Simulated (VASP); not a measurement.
EuZn2P2, 5 atoms in the cell. It takes space group P-3m1 (No. 164, trigonal). Conventional cell: a = 4.064 Å, b = 4.064 Å, c = 6.911 Å, α = 90.00°, β = 90.00°, γ = 120.00°. Eu (site symmetry -3m) has 6 P at 3.00 Å as nearest neighbours. Zn (site symmetry 3m) has 4 P at 2.44 to 2.51 Å as nearest neighbours. P (site symmetry 3m) has 4 Zn at 2.44 to 2.51 Å as nearest neighbours. The cell is a database's computed one.

| Item | Value |
| --- | --- |
| Program | VASP 6.6.1 |
| Task | relaxation of cell and atoms |
| Functional | PBE |
| Potentials or basis | VASP PAW PBE potentials, release 64 (Eu, Zn, P) |
| Cutoff | 580 eV |
| k mesh | 8 × 8 × 4 |
| Occupations | fermi-dirac, width 0.05 eV |
| Spin | collinear spin, ferromagnetic start |
| Starting moments | [7.0, 0.0, 0.0, 0.0, 0.0] μB |
| Further INCAR settings | ALGO = Normal; EDIFF = 1e-06; IBRION = 2; EDIFFG = -0.01; NSW = 40; ISIF = 3 |

Potentials or basis: VASP PAW PBE potentials, release 64 (Eu, Zn, P).

Command:

```sh
$ cat potpaw_PBE.64/Eu/POTCAR potpaw_PBE.64/Zn/POTCAR potpaw_PBE.64/P/POTCAR > POTCAR
$ mpirun -np 1 vasp_std > vasp.out
```

Hardware: 1 thread of Intel(R) Xeon(R) 6975P-C (Granite Rapids) (shared host).

Problem. How long does it take, and how much memory?

Solution. It took 20 min on 1 thread of Intel(R) Xeon(R) 6975P-C (Granite Rapids), on a shared host, peak memory 0.44 GiB. Counts: scf iterations 88, k points 35, ion steps 9.
